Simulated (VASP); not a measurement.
**A VASP 6.6.1 single-point calculation on TlF**

INCAR

```
LWAVE = .FALSE.
LCHARG = .FALSE.
LREAL = .FALSE.
LASPH = .TRUE.
NBANDS = 17
NELM = 74
ISIF = 2
SIGMA = 0.02
ISMEAR = -1
IBRION = -1
PREC = Accurate
NELECT = 20.02
ENCUT = 520
EDIFF = 1E-7
NSW = 0
METAGGA = MS2
```

KPOINTS

```
KPOINTS created by Atomic Simulation Environment
0
Gamma
8 8 8
0 0 0
```

POSCAR

```
Tl F
 1.0000000000000000
     0.0000000000000000    2.8299513256000002    2.7563566042000001
     2.7563566042000001    0.0000000000000000    2.7563566042000001
     2.7563566042000001    2.8299513256000002    0.0000000000000000
 Tl  F
   1   1
Cartesian
  0.0000000000000000  0.0000000000000000  0.0000000000000000
  2.7563566042000001  2.8299513256000002  2.7563566042000001
```

The recommended PBE PAW datasets give the neutral cell 20 valence electrons.

Command

```
mpirun -np 1 vasp_std
```

Question: Predict the outcome of this run.

Answer: It converged. Results: pressure 0.1 GPa.

OSZICAR

```
N       E                     dE             d eps       ncg     rms          rms(c)
DAV:   1     0.104154824628E+03    0.10415E+03   -0.10294E+04  2094   0.103E+03
DAV:   2     0.424003693543E+00   -0.10373E+03   -0.10070E+03  2251   0.250E+02
DAV:   3    -0.228716325789E+01   -0.27112E+01   -0.27058E+01  2515   0.395E+01
DAV:   4    -0.229480989725E+01   -0.76466E-02   -0.76462E-02  2465   0.229E+00
DAV:   5    -0.229486856559E+01   -0.58668E-04   -0.58668E-04  2614   0.197E-01    0.673E+00
DAV:   6     0.987247898762E+01    0.12167E+02   -0.14445E+01  2020   0.447E+01    0.528E+00
DAV:   7     0.984948736487E+01   -0.22992E-01   -0.97424E-01  2121   0.819E+00    0.296E+00
DAV:   8     0.987870338380E+01    0.29216E-01   -0.13684E-01  2177   0.318E+00    0.110E+00
DAV:   9     0.989424519209E+01    0.15542E-01   -0.85967E-02  2082   0.246E+00    0.752E-01
DAV:  10     0.989781071811E+01    0.35655E-02   -0.25351E-02  2082   0.138E+00    0.295E-01
DAV:  11     0.989871157024E+01    0.90085E-03   -0.79824E-03  2102   0.678E-01    0.729E-02
DAV:  12     0.989856372143E+01   -0.14785E-03   -0.42953E-04  2106   0.153E-01    0.827E-02
DAV:  13     0.989867145955E+01    0.10774E-03   -0.38839E-04  2147   0.138E-01    0.997E-03
DAV:  14     0.989867396930E+01    0.25097E-05   -0.19843E-05  2200   0.359E-02    0.420E-03
DAV:  15     0.989867193952E+01   -0.20298E-05   -0.41903E-07  2596   0.553E-03    0.534E-03
DAV:  16     0.989867160995E+01   -0.32957E-06   -0.11212E-06  2065   0.735E-03    0.809E-04
DAV:  17     0.989867137491E+01   -0.23504E-06   -0.10057E-07  1811   0.211E-03    0.175E-04
DAV:  18     0.989867140102E+01    0.26115E-07   -0.59236E-09  1075   0.561E-04
   1 F= 0.98986714E+01 E0= 0.98988458E+01  d E =-.348894E-03
```

The cell is charged and sits in a uniform background.

On sound settings PBE gives a gap of 2.03 eV on its mesh and a pressure of 2.3 GPa for the intended cell.

Time and hardware: the VASP run behind this (2 atoms in its input) took 2.5 min on one MPI rank of Intel Xeon Platinum 8488C. The host was shared, so the time is rough.
